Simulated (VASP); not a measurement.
## A VASP study of ZnCdTeO (TPSS + D3): structure first, properties next

What structure does ZnCdTeO take at this level, and what are its properties? The steps: relaxing cell and atoms (TPSS + D3), second relaxation, single point with fields (TPSS + D3), bands along the symmetry lines (TPSS + D3), density of states (TPSS + D3), volume scan with TPSS + D3, fit for TPSS + D3, field gradients at the nuclei (TPSS + D3), vibrations at Γ (TPSS + D3) and density of states (TPSS + D3), changed input. The cell is invented: it takes the structure of a Materials Project entry for ZnCdSeS (space group 156 there), with some of its atoms replaced by other elements, volume scaled by an estimate. It may not be a known or stable phase. Left out of this account: 1 further run (core levels: core levels are not valid at this level).

Main program and level: VASP 6.6.1; TPSS with D3; plane waves and PAW (Te, Cd, Zn, O); invented cell.

## Step 1: Starting point

Before any relaxation, the start is as follows. The structure is trigonal, space group P3m1 (No. 156). Conventional cell: a = 3.954 Å, b = 3.954 Å, c = 6.573 Å, α = 90.00°, β = 90.00°, γ = 120.00°. Nearest to Te lie 3 Zn at 2.37 Å and 1 Cd at 2.46 Å. Cd has 1 Te at 2.46 Å and 3 O at 2.52 Å nearest. Zn has 3 Te at 2.37 Å and 1 O at 2.39 Å nearest. Nearest to O lie 1 Zn at 2.39 Å and 3 Cd at 2.52 Å. It derives from ZnCdSeS. it takes the structure of a Materials Project entry for ZnCdSeS (space group 156 there), with some of its atoms replaced by other elements, volume scaled by an estimate. Farther neighbours and most contacts between anions are not listed.

Structure file:

```
Te Cd Zn O
1.0
     3.95449    0.00000    0.00000
    -1.97724    3.42469    0.00000
     0.00000    0.00000    6.57327
Te Cd Zn O
1 1 1 1
Direct
  0.00000 0.00000 0.89196
  0.00000 0.00000 0.51697
  0.33333 0.66667 0.98950
  0.33333 0.66667 0.35357
```

## Step 2: Relaxing cell and atoms (TPSS + D3)

The start need not lie at this functional's minimum. ISIF = 3 frees volume, shape and positions, and EDIFFG sets the threshold on forces and stress at which the search stops. TPSS is an older meta-GGA. A dispersion term adds the long-range attraction that semilocal functionals lack. D3 makes the C6 coefficients depend on coordination; zero damping switches the term off at short range.

INCAR reads:

```
SYSTEM = ZnCdTeO
PREC = Accurate
ENCUT = 520
EDIFF = 1E-06
NELM = 100
ISMEAR = -1
SIGMA = 0.05
LREAL = .FALSE.
ALGO = Normal
METAGGA = TPSS
IVDW = 11
LASPH = .TRUE.
NBANDS = 24
LORBIT = 11
LWAVE = .FALSE.
LCHARG = .FALSE.
KPAR = 2
IBRION = 2
NSW = 60
ISIF = 3
EDIFFG = -0.01
```

POSCAR reads:

```
ZnCdTeO
1.0
    3.9544890000      0.0000000000      0.0000000000
   -1.9772450000      3.4246880000      0.0000000000
    0.0000000000      0.0000000000      6.5732720000
Te Cd Zn O
1 1 1 1
Direct
    0.0000000000      0.0000000000      0.8919620000
    0.0000000000      0.0000000000      0.5169700000
    0.3333333300      0.6666666700      0.9895030000
    0.3333333300      0.6666666700      0.3535650000
```

KPOINTS reads:

```
Automatic mesh
0
Gamma
8 8 4
0 0 0
```

The projector-augmented-wave data sets are Te, Cd, Zn and O (PBE family, release 64).

Launch:

```sh
> mpirun -np 2 vasp_std
```

Planned after this: second relaxation; single point with fields (TPSS + D3); bands along the symmetry lines (TPSS + D3); density of states (TPSS + D3); volume scan with TPSS + D3; volume scan with TPSS + D3 (run 2); volume scan with TPSS + D3 (run 3); volume scan with TPSS + D3 (run 4); volume scan with TPSS + D3 (run 5); volume scan with TPSS + D3 (run 6); volume scan with TPSS + D3 (run 7); the series together; fit for TPSS + D3; field gradients at the nuclei (TPSS + D3); vibrations at Γ (TPSS + D3); density of states (TPSS + D3), changed input.

Before running: what should come out for the relaxed volume?

With TPSS + D3, ZnCdTeO relaxes to 21.53 Å³/atom in space group P3m1 (held by the symmetry of the run), comes out as a metal and has a bulk modulus of 69.7 GPa at fixed shape and positions, an upper bound. Not obtained: vibrations at Γ (TPSS + D3), because the run hit its time limit. Bands along the symmetry lines (TPSS + D3): Of the bands kept, 3 cross the Fermi level on this path.

* relaxed volume: 21.53 Å³/atom
* relaxed conventional cell a, b, c: 3.937, 3.937, 6.414 Å; angles 90.0, 90.0, 120.0°
* band gap: none, a metal
* bulk modulus from the fit: 69.7 GPa
* volume from the fit: 21.6 Å³/atom
* largest field gradient Vzz: 193.55 V/Å² on Te1

Spin-orbit coupling is left out, and with elements this heavy it would split and shift bands near the Fermi level. The k-sampling is coarse for a metal, so the Fermi level, pressures and the shape of the cell carry errors. No search among competing phases was made. All values are for a static lattice at zero temperature.

Measured cost of this study's runs, whether or not they are used above (VASP, TPSS with dispersion, ZnCdTeO, 4 atoms, cutoff 520 eV), all on 2 MPI ranks of Intel Xeon 6975P-C (Granite Rapids), shared host:

| run | k-mesh | runs | wall time |
| --- | --- | --- | --- |
| cell relaxation | 8×8×4 | 2 | 82 s to 17 min each |
| SCF | 8×8×4 | 8 | 81 to 99 s each |
| SCF and bands | 8×8×4 | 1 | 4.2 min |
| SCF and DOS | 12×12×6 | 2 | 5 min each |
| SCF and field gradients | 8×8×4 | 1 | 88 s |
| finite displacements (stopped at its time limit) | 8×8×4 | 1 | 20 min |

[Lines on the potential files, build, host, timing and source positions are cut from VASP's logs without a mark.]

[Logs are printed without paths, hosts, clocks, repeated set-up lines and the standing remarks that a program may print on its own settings, such as how far it seeks lower states.]

[Hosts, paths, dates, database ids (printed as entryN), source tags and the programs' standing remarks are cut or masked in the printed files.]

[A measured line is paired with the nearest computed mode of its activity, which favours agreement.]

[In band tables of VASP the shares of atoms and orbitals are scaled to a sum of 1 inside the atoms' spheres.]
